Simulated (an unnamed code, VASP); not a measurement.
# Cross-check of GaF between VASP and the unnamed code, part 2 of 2

Aim: how closely do two programs agree when they are given the same cell, functional and k mesh? The cell is taken from a series of runs on this material, whose earlier steps may have relaxed, scaled, displaced or heated it; both programs get it as it stands.

VASP 6.6.1 and the unnamed code.

So far. Step 3 (VASP: single point, PBE): The run ends at a pressure of 0.07 GPa, with forces up to 0.076 eV/Å.

The structure was built from a prototype and need not be the compound's stable phase.

## (5) VASP: single point, RPBE

Level of this step: RPBE; plane waves and PAW (Ga_d, F) (VASP).

A single point takes one fixed geometry, so differences don't come from the geometry; what else differs is listed under the comparison.

INCAR

```
SYSTEM = GaF
PREC = Accurate
ENCUT = 520
EDIFF = 1E-06
NELM = 120
ISMEAR = 0
SIGMA = 0.01
LREAL = .FALSE.
ALGO = Normal
GGA = RP
NBANDS = 26
LORBIT = 11
LWAVE = .FALSE.
LCHARG = .FALSE.
ISIF = 2
LASPH = .TRUE.
GGA_COMPAT = .FALSE.
EFERMI = MIDGAP
KPAR = 2
```

POSCAR

```
GaF
1.0
    1.8021814987     -6.3086984919      0.0000000000
    1.8021814987      6.3086984919      0.0000000000
    0.0000000000      0.0000000000      3.6344110007
Ga F
2 2
Direct
    0.6403159553      0.3596840447      0.2500000000
    0.3596840447      0.6403159553      0.7500000000
    0.1960254171      0.8039745829      0.7500000000
    0.8039745829      0.1960254171      0.2500000000
```

KPOINTS

```
Automatic mesh
0
Gamma
7 7 6
0 0 0
```

Potentials, in the order of the species: Ga_d and F (PBE family, release 64).

Launch:

```sh
$ mpirun -np 2 vasp_std
```

Numbers of over 12 decimals in the logs are rounded to 6 here.

The log of the run:

```text
[banner, memory and clock lines left out]
running    2 mpi-ranks, on    1 nodes
[...]
|                                                                             |
|               ----> ADVICE to this user running VASP <----                  |
|                                                                             |
|     You enforced a specific xc type in the INCAR file but a different       |
|     [... a line on the potential file left out ...]
|     I HOPE YOU KNOW WHAT YOU ARE DOING!                                     |
|                                                                             |

 LDA part: xc-table for (Slater+PW92), standard interpolation
 POSCAR, INCAR and KPOINTS ok, starting setup
[...]
entering main loop
       N       E                     dE             d eps       ncg     rms          rms(c)
DAV:   1     0.400266098720E+03    0.40027E+03   -0.20357E+04  3410   0.236E+03
DAV:   2     0.444578037145E+02   -0.35581E+03   -0.34128E+03  3832   0.530E+02
DAV:   3    -0.137135608201E+02   -0.58171E+02   -0.57460E+02  3752   0.174E+02
DAV:   4    -0.163807524094E+02   -0.26672E+01   -0.26591E+01  4320   0.399E+01
[...]
DAV:  11    -0.145598192854E+02   -0.26819E-03   -0.48965E-04  3816   0.141E-01    0.113E-02
DAV:  12    -0.145598597484E+02   -0.40463E-04   -0.10522E-04  3726   0.805E-02    0.349E-03
DAV:  13    -0.145598588540E+02    0.89441E-06   -0.65909E-06  3590   0.335E-02
   1 F= -.14559859E+02 E0= -.14559859E+02  d E =0.000000E+00
```

OUTCAR, selected parts (step 5):

```text
  Total        1.0925009      1.3725203      1.0933674      0.0000000      0.0000000      0.0000000
  in kB       21.1802003     26.6089056     21.1969980      0.0000000      0.0000000      0.0000000
  external PRESSURE =      22.9953680 kB  Pullay stress =       0.0000000 kB

 POSITION                                       TOTAL-FORCE (eV/Angst)
 -----------------------------------------------------------------------------------
      1.80218     -1.77042      0.90860         0.000000      0.287306      0.000000
      1.80218      1.77042      2.72581         0.000000     -0.287306     -0.000000
      1.80218      3.83537      2.72581         0.000000      0.152694     -0.000000
      1.80218     -3.83537      0.90860         0.000000     -0.152694     -0.000000
 -----------------------------------------------------------------------------------
    total drift:                               -0.000000     -0.000000     -0.000000

  FREE ENERGIE OF THE ION-ELECTRON SYSTEM (eV)
  ---------------------------------------------------
  free  energy   TOTEN  =       -14.5598588540 eV

  energy  without entropy=      -14.5598588540  energy(sigma->0) =      -14.55985885

[... 2 parts as in an earlier step ...]

[... 1 further part left out ...]
[key lines of the parts left out:]
E-fermi :   1.6696
```

The run ends at a pressure of 2.30 GPa, with forces up to 0.29 eV/Å.

## (6) the unnamed code: single point, RPBE

The same cell, functional and mesh now go to the unnamed code, which takes its cutoff from its data sets.

The cell is taken from a series of runs on this material, whose earlier steps may have relaxed, scaled, displaced or heated it; both programs get it as it stands.

input.yaml

```yaml
crystal:
  lattice:
    - [1.8021814987, -6.3086984919, 0.0]
    - [1.8021814987, 6.3086984919, 0.0]
    - [0.0, 0.0, 3.6344110007]
  atoms:
    - { symbol: Ga, position: [0.6403159553, 0.3596840447, 0.25] }
    - { symbol: Ga, position: [0.3596840447, 0.6403159553, 0.75] }
    - { symbol: F, position: [0.1960254171, 0.8039745829, 0.75] }
    - { symbol: F, position: [0.8039745829, 0.1960254171, 0.25] }
kpoints:
  mp_grid: { grid: [7, 7, 6] }
scf:
  occupations: { method: fixed }
hamiltonian:
  xc: rpbe
  pseudopotentials: { kind: paw }
output:
  optics:
    e_range: [0, 30]
    de: 0.05
    sigma: 0.15
    nscf_kmesh: { grid: [10, 10, 8] }
    bands: auto
```

Launch:

```sh
$ dft run input.yaml --threads 2 --pin off --max-ram 5120MiB --backend cpu --events-out ev --progress --plain --runs-dir out
```

The log of the run:

```text
[...]
Crystal: 4 atoms, lattice volume = 82.642 Å³
Basis set: ecut = 420 eV, 1603 PW (Γ)
Bands: 24, of which v1, the nominal top of the filled ones, is band 20 counted from 1 (19 counted from 0)
Symmetry: 8 space group operations
[...]
k-points: 64 of 294
[...]
Fermi energy:    2.963261 eV
[...]
--- Band table (eV; the first three rows and the last of 64) ---
  k-point 0: bands = [... 16 lower, -0.8053, -0.1185, -0.1090, 2.5171, 6.5384, 10.1742, 10.3779, 10.7855]
  k-point 1: bands = [... 16 lower, -0.8830, -0.1394, 0.4043, 2.5534, 6.8621, 8.5558, 9.2724, 10.2021]
  k-point 2: bands = [... 16 lower, -0.7618, -0.2537, 1.3024, 2.5891, 6.6376, 7.1215, 7.9123, 10.3129]
  k-point 63: bands = [... 16 lower, -0.4784, -0.4784, 2.3267, 2.3267, 5.5567, 5.5567, 10.1452, 10.1452]
[key lines of the parts left out:]
SCF converged after 11 iterations
Free energy (F): -9198.816899 eV
```

The job ended after 86 s (2 threads of AMD EPYC 9R45 (Zen 5), shared host; peak memory 2.6 GiB).

## (7) Comparison

What differs besides the data sets and the points named for the pairs above, as far as they apply: the unnamed code makes its cores anew for this functional, VASP keeps those of its PBE data sets. Total energies have different zeros and are not compared.

The two programs side by side:

```tsv
quantity	unnamed code	VASP	difference
gap on the k mesh (eV)	2.436	2.428	+0.008
```

A gap on the mesh is an upper bound, since the band edges may lie between its points.

## (8) Results

* difference in gap on the k mesh (single point, PBE): 0.0063 eV
* difference in gap on the k mesh (single point, RPBE): 0.0077 eV

The difference in gap on the k mesh is 0.0077 eV (single point, RPBE), within the 0.08 eV picked in this series as the mark of a large difference. How closely two codes agree says nothing of how well the functional describes the real material.

[Lines on the potential files, build, host, timing and source positions are cut from VASP's logs without a mark.]

[Logs are printed without paths, hosts, clocks, repeated set-up lines and the standing remarks that a program may print on its own settings, such as how far it seeks lower states.]

[Hosts, paths, dates, database ids (printed as entryN), source tags and the programs' standing remarks are cut or masked in the printed files.]

[VASP runs that did not converge can be left out without a line of their own.]
